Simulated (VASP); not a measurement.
Crystal: TcB.

```
CELL_PARAMETERS angstrom
2.87543 0.00000 0.00000
-1.43772 2.49020 0.00000
0.00000 0.00000 5.94586
ATOMIC_POSITIONS crystal
Tc 0.00000 0.00000 0.50000
Tc 0.00000 0.00000 0.00000
B 0.33333 0.66667 0.25000
B 0.66667 0.33333 0.75000
```

The cell comes from a database or a generator and needn't be the stable form of this composition.

```yaml
Program: VASP 6.6.1
Task: single point
Functional: PBE
Potentials_or_basis: VASP PAW PBE potentials, release 64 (Tc_pv, B)
Cutoff: 520 eV
k_mesh: 11 × 11 × 5
Occupations: fermi-dirac, width 0.05 eV
Spin: no spin polarisation
```

On this cell: pressure -2.1 GPa; largest force under 0.003 eV/Å; band gap on the k mesh none (metal or under the smearing width).

The same run follows on a disturbed copy (atoms moved at random, drawn with an rms of 0.05 Å):

```xyz
4
Lattice="2.8754 0.0000 0.0000 -1.4377 2.4902 0.0000 0.0000 0.0000 5.9459" Properties=species:S:1:pos:R:3 pbc="T T T"
Tc   -0.0461   -0.0059    2.9405
Tc    0.0043   -0.0520    0.0131
B    -0.0280    1.6169    1.5005
B     1.4746    0.8474    4.4587
```

Problem. What does the disturbed cell give?

Solution. The energy (extrapolated to zero smearing) moves by +13.4 meV/atom; pressure -1.5 GPa; largest force 0.940 eV/Å; band gap on the k mesh none (metal or under the smearing width).

Forces on the atoms (eV/Å):
```
Tc   0.417 -0.287  0.792
Tc  -0.253  0.389 -0.344
B    0.160  0.213 -0.383
B   -0.324 -0.315 -0.065
```

Stress tensor (GPa, compression positive):
```
-2.67 -1.14  0.18
-1.14 -0.08 -0.03
 0.18 -0.03 -1.87
```

Time and hardware: of two timed runs behind this (PBE single point; inputs of 4 atoms), the shorter took 25 s of wall time and the longer 2.5 min, on one MPI rank of Intel Xeon Platinum 8488C (Sapphire Rapids). Launch command: `mpirun -np 1 vasp_std > vasp.out`. The hosts were shared with other jobs, which can slow a run.
